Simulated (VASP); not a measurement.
# LaBi: structure and properties in VASP, part 2 of 2

Aim: relax LaBi with r2SCAN + rVV10, compute its properties on that cell and hold them against experiment. The start is a computed cell from the Materials Project.

VASP 6.6.1, plane waves and PAW; the level of theory is named at each step.

Still holding for the runs below: The k-mesh is coarse for a metal.

So far. Step 13 (Volume scan with r2SCAN + rVV10 (run 7)): The pressure falls from -1.92 to -2.74 GPa. The parabola predicted -2.73 GPa, +0.01 GPa off.

**14. Comparing the runs**

Times are for 2 MPI ranks of AMD EPYC 7R43, shared host. Results by setting:

| no. | volume scale | energy above the lowest point (meV/atom) | pressure (GPa) | time | memory (GiB) |
| --- | --- | --- | --- | --- | --- |
| 1 | 0.94 | 24.72 | 3.721 | 71 s | 0.54 |
| 2 | 0.96 | 10.59 | 2.375 | 1.8 min | 0.53 |
| 3 | 0.98 | 2.54 | 1.111 | 80 s | 0.53 |
| 4 | 1 | 0 | -0.01621 | 86 s | 0.61 |
| 5 | 1.02 | 2.24 | -1.020 | 81 s | 0.58 |
| 6 | 1.04 | 8.81 | -1.922 | 86 s | 0.59 |
| 7 | 1.06 | 19.27 | -2.740 | 97 s | 0.58 |

**15. Fit for r2SCAN + rVV10**

This step: Birch-Murnaghan fit, r2SCAN with rVV10; plane waves and PAW (VASP 6.6.1).

No new run; the numbers come from the runs before.

This step gave:

| Item | Value |
| --- | --- |
| pressure derivative of the bulk modulus | 4.742 |
| r.m.s. error of the fit | 1.38e-5 eV/atom |
| minimum inside the sampled range | yes |
| bulk modulus | 53.22 GPa |
| equilibrium volume of the fit | 36.42 Å³/atom |

Energy above the fitted minimum against volume:

| volume (Å³/atom) | energy above the fitted minimum (eV/atom) |
| --- | --- |
| 34.22 | 0.0247 |
| 34.95 | 0.0106 |
| 35.68 | 0.00257 |
| 36.41 | 2.4e-5 |
| 37.13 | 0.00227 |
| 37.86 | 0.00883 |
| 38.59 | 0.0193 |

The fitted volume lies +0.03 % from the relaxed one.

**16. Bands along the symmetry lines (r2SCAN + rVV10 + SOC)**

This step: r2SCAN with rVV10, spin-orbit coupling; plane waves and PAW (La, Bi_d) (VASP 6.6.1).

Levels along the symmetry lines show where the bands peak and cross; KPOINTS_OPT computes them in the converged potential. Spin-orbit coupling needs spinors and the noncollinear program, where each band holds one electron.

The input, INCAR:

```
SYSTEM = LaBi
PREC = Accurate
ENCUT = 400
EDIFF = 1E-06
NELM = 100
ISMEAR = 1
SIGMA = 0.2
LREAL = .FALSE.
ALGO = Normal
METAGGA = R2SCAN
LUSE_VDW = .TRUE.
IVDW_NL = 2
BPARAM = 11.95
CPARAM = 0.0093
LASPH = .TRUE.
LNONCOLLINEAR = .TRUE.
MAGMOM = 0 0 0 0 0 0
NBANDS = 38
GGA_COMPAT = .FALSE.
LSORBIT = .TRUE.
LMAXMIX = 6
LORBIT = 11
LWAVE = .FALSE.
LCHARG = .FALSE.
KPAR = 2
```

The input, POSCAR:

```
LaBi
1.0
    0.0000000000      3.3142793947      3.3142793947
    3.3142793947      0.0000000000      3.3142793947
    3.3142793947      3.3142793947      0.0000000000
La Bi
1 1
Direct
    0.5000000000      0.5000000000      0.5000000000
    0.0000000000      0.0000000000      0.0000000000
```

The input, KPOINTS:

```
Automatic mesh
0
Gamma
5 5 5
0 0 0
```

The input, KPOINTS_OPT:

```
Line mode
16
Line-mode
Reciprocal
  0.00000000   0.00000000   0.00000000 GAMMA
  0.50000000   0.00000000   0.50000000 X

  0.50000000   0.00000000   0.50000000 X
  0.50000000   0.25000000   0.75000000 W

  0.50000000   0.25000000   0.75000000 W
  0.37500000   0.37500000   0.75000000 K

  0.37500000   0.37500000   0.75000000 K
  0.00000000   0.00000000   0.00000000 GAMMA

  0.00000000   0.00000000   0.00000000 GAMMA
  0.50000000   0.50000000   0.50000000 L

  0.50000000   0.50000000   0.50000000 L
  0.62500000   0.25000000   0.62500000 U

  0.62500000   0.25000000   0.62500000 U
  0.50000000   0.25000000   0.75000000 W

  0.50000000   0.25000000   0.75000000 W
  0.50000000   0.50000000   0.50000000 L

  0.50000000   0.50000000   0.50000000 L
  0.37500000   0.37500000   0.75000000 K

  0.62500000   0.25000000   0.62500000 U
  0.50000000   0.00000000   0.50000000 X
```

Potentials, in the order of the species: La and Bi_d (PBE family, release 64).

The run is started by

```sh
> mpirun -np 2 vasp_ncl
```

Elapsed: 27 min, on 2 MPI ranks of AMD EPYC 7R43, shared host; peak memory 1.1 GiB; 55 min of CPU time.

This step gave:

- bands: 38
- irreducible k-points: 10
- free energy (TOTEN): -91.2774 eV
- energy at zero smearing: -91.2757 eV
- Fermi energy: 6.788 eV
- pressure: -0.2868 GPa

On-site spin-orbit energy by atom:

| atom | on-site spin-orbit energy (eV) |
| --- | --- |
| La1 | -0.57 |
| Bi2 | -1.52 |

The electronic bands at the labelled points (eV, zero at the Fermi level; # counts the bands kept):

| point | #1 | #2 | #3 | #4 | #5 | #6 | #7 | #8 |
| --- | --- | --- | --- | --- | --- | --- | --- | --- |
| Γ | -1.16 | -1.16 | 0.50 | 0.50 | 0.50 | 0.50 | 1.24 | 1.24 |
| 0.47 of the way | -2.60 | -2.60 | -0.91 | -0.91 | -0.09 | -0.09 | 0.44 | 0.44 |
| X | -2.23 | -2.23 | -0.96 | -0.96 | -0.18 | -0.18 | -0.05 | -0.05 |
| 0.47 of the way | -2.34 | -2.34 | -1.39 | -1.39 | -0.89 | -0.89 | 0.72 | 0.72 |
| W | -2.62 | -2.62 | -1.52 | -1.52 | -1.48 | -1.48 | 1.66 | 1.66 |
| 0.47 of the way | -2.61 | -2.61 | -1.65 | -1.65 | -1.28 | -1.28 | 1.34 | 1.34 |
| K | -2.61 | -2.61 | -1.71 | -1.71 | -1.11 | -1.11 | 1.05 | 1.05 |
| 0.47 of the way | -2.96 | -2.96 | -1.68 | -1.68 | -1.02 | -1.02 | 1.66 | 1.66 |
| Γ | -1.16 | -1.16 | 0.50 | 0.50 | 0.50 | 0.50 | 1.24 | 1.24 |
| 0.47 of the way | -2.43 | -2.43 | -1.23 | -1.23 | -0.75 | -0.75 | 1.39 | 1.39 |
| L | -3.71 | -3.71 | -2.18 | -2.18 | -1.56 | -1.56 | 1.82 | 1.82 |
| 0.47 of the way | -3.36 | -3.36 | -2.03 | -2.03 | -1.45 | -1.45 | 1.71 | 1.71 |
| U | -2.61 | -2.61 | -1.71 | -1.71 | -1.11 | -1.11 | 1.05 | 1.05 |
| 0.53 of the way | -2.61 | -2.61 | -1.65 | -1.65 | -1.28 | -1.28 | 1.34 | 1.34 |
| W | -2.62 | -2.62 | -1.52 | -1.52 | -1.48 | -1.48 | 1.66 | 1.66 |
| 0.47 of the way | -3.14 | -3.14 | -1.93 | -1.93 | -1.40 | -1.40 | 1.72 | 1.72 |
| L | -3.71 | -3.71 | -2.18 | -2.18 | -1.56 | -1.56 | 1.82 | 1.82 |
| 0.47 of the way | -3.36 | -3.36 | -2.03 | -2.03 | -1.45 | -1.45 | 1.71 | 1.71 |
| K | -2.61 | -2.61 | -1.71 | -1.71 | -1.11 | -1.11 | 1.05 | 1.05 |
| jump to U | -2.61 | -2.61 | -1.71 | -1.71 | -1.11 | -1.11 | 1.05 | 1.05 |
| 0.47 of the way | -2.31 | -2.31 | -1.34 | -1.34 | -0.63 | -0.63 | 0.43 | 0.43 |
| X | -2.23 | -2.23 | -0.96 | -0.96 | -0.18 | -0.18 | -0.05 | -0.05 |

Of the projections kept (La, Bi), the largest for each band there; the rest of the weight can lie on other orbitals:

| point | #1 | #2 | #3 | #4 | #5 | #6 | #7 | #8 |
| --- | --- | --- | --- | --- | --- | --- | --- | --- |
| Γ | Bi 0.81 | Bi 0.81 | La 0.50 | La 0.50 | La 0.50 | La 0.50 | La 0.93 | La 0.93 |
| X | Bi 0.80 | Bi 0.80 | Bi 0.79 | Bi 0.79 | La 0.90 | La 0.90 | Bi 0.67 | Bi 0.67 |
| W | Bi 0.76 | Bi 0.76 | Bi 0.65 | Bi 0.65 | Bi 0.68 | Bi 0.68 | La 0.93 | La 0.93 |
| K | Bi 0.76 | Bi 0.76 | Bi 0.69 | Bi 0.69 | Bi 0.63 | Bi 0.63 | La 0.85 | La 0.85 |
| Γ | Bi 0.81 | Bi 0.81 | La 0.50 | La 0.50 | La 0.50 | La 0.50 | La 0.93 | La 0.93 |
| L | Bi 0.75 | Bi 0.75 | Bi 0.63 | Bi 0.63 | Bi 0.56 | Bi 0.56 | La 0.98 | La 0.98 |

There is no gap at this level.

Of the bands kept, 6 cross the Fermi level on this path (spinor bands, one electron each).

**17. Results**

- relaxed volume: 36.41 Å³/atom
- relaxed conventional cell a, b, c: 6.629, 6.629, 6.629 Å
- space group after relaxing, within 0.02 Å: Fm-3m (No. 225)
- band gap: none, a metal
- DOS at the Fermi level: 0.0446 states/eV/cell
- bulk modulus from the fit: 53.2 GPa
- volume from the fit: 36.4 Å³/atom
- band gap (r2SCAN + rVV10 + SOC): none, a metal

What this shows: With r2SCAN + rVV10, LaBi relaxes to 36.41 Å³/atom in space group Fm-3m (held by the symmetry of the run), comes out as a metal and has a bulk modulus of 53.2 GPa. Bands along the symmetry lines (r2SCAN + rVV10): Of the bands kept, 4 cross the Fermi level on this path. Bands along the symmetry lines (r2SCAN + rVV10 + SOC): Of the bands kept, 6 cross the Fermi level on this path (spinor bands, one electron each). The k-sampling is coarse for a metal, so the Fermi level, pressures and the shape of the cell carry errors. No search among competing phases was made, and a listed structure need not be the one stable at ambient conditions. All values are for a static lattice at zero temperature.

Computed beside measured:

| quantity | measured | Birch-Murnaghan fit, r2SCAN with rVV10 |
| --- | --- | --- |
| bulk modulus (GPa) | 52 | 53 (+2.3 %) |

Measured values from arxiv:1607.03560 (2016).

Verdict: The bulk modulus is off by +2.3 %: good agreement. The grades are ours: good and fair within 5 and 12 % for the bulk modulus. For bulk modulus the calculation has a static lattice, without zero-point motion or thermal expansion.

[Lines on the potential files, build, host, timing and source positions are cut from VASP's logs without a mark.]

[Logs are printed without paths, hosts, clocks, repeated set-up lines and the standing remarks that a program may print on its own settings, such as how far it seeks lower states.]

[Hosts, paths, dates, database ids (printed as entryN), source tags and the programs' standing remarks are cut or masked in the printed files.]

[A measured line is paired with the nearest computed mode of its activity, which favours agreement.]

[In band tables of VASP the shares of atoms and orbitals are scaled to a sum of 1 inside the atoms' spheres.]
